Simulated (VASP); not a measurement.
# Ta: pressure against volume, fitted and tested on a withheld row

System: Ta, 1 Ta in the cell, space group Im-3m. From the study “A VASP study of Ta (r2SCAN): structure first, properties next”.

Method: r2SCAN; plane waves and PAW (Ta_pv) (VASP 6.6.1). Settings shared by all rows: PAW datasets (Ta_pv), PAW release PBE 64, 8×8×8 k-mesh, ENCUT 400 eV, ISMEAR 1, SIGMA 0.2 eV. Spin-orbit coupling is left out, and with elements this heavy it would split and shift bands near the Fermi level. The k-sampling is coarse for a metal, so the Fermi level, pressures and the shape of the cell carry errors. All values are for a static lattice at zero temperature.

Each row is one run; the cell is scaled evenly and the fractional positions agree within 0.0002.

The table, with one value held back:

```tsv
volume (Å³/atom)	pressure (GPa)
16.803	14.81
17.16	9.29
17.518	4.36
17.875	-0.03
18.233	-3.93
18.59	?
18.948	-10.44
```

Q: Fit the rows given and predict the pressure at volume = 18.59 Å³/atom.

**Law.** The bulk modulus is B = −dP/d ln V, and it changes with volume, so the pressure is fitted as a parabola in u = ln(V/17.875). In symbols, P = c0 + c1 u + c2 u², with pressure in GPa.

**Fit.** Least squares on 6 rows gives c0 = -0.032102, c1 = -208.107 and c2 = 510.512.

```tsv
volume (Å³/atom)	u	computed	fit	computed − fit
16.803	-0.061846	14.81	14.791	0.019
17.16	-0.040822	9.29	9.314	-0.024
17.518	-0.020174	4.36	4.374	-0.014
17.875	0	-0.03	-0.032	0.002
18.233	0.01983	-3.93	-3.958	0.028
18.948	0.058295	-10.44	-10.429	-0.011
```

At V = 17.875, where u = 0, the slope gives B = −dP/d ln V = 208 GPa. The fit crosses zero pressure at u = -1.5e-4, V = 17.87 Å³/atom.

**Prediction.** At volume = 18.59 Å³/atom, u = 0.039221, so the law predicts -7.409 GPa. The computed value is -7.39 GPa, 0.019 above the prediction (0.3 % of it). The row lies between fitted rows, so this is an interpolation. The miss is about equal to the rms residual of the fit, 0.018.

Wall times in the study that this comes from, which may hold more runs than are used here (VASP, SCF, r2SCAN, Ta, 1 atom, k-mesh 8×8×8, cutoff 400 eV): 6 runs, 18 to 32 s each, on 2 MPI ranks of AMD EPYC 7R43 (Zen 3), shared host.

[Lines on the potential files, build, host, timing and source positions are cut from VASP's logs without a mark.]

[Logs are printed without paths, hosts, clocks, repeated set-up lines and the standing remarks that a program may print on its own settings, such as how far it seeks lower states.]

[Hosts, paths, dates, database ids (printed as entryN), source tags and the programs' standing remarks are cut or masked in the printed files.]

[A measured line is paired with the nearest computed mode of its activity, which favours agreement.]

[In band tables of VASP the shares of atoms and orbitals are scaled to a sum of 1 inside the atoms' spheres.]
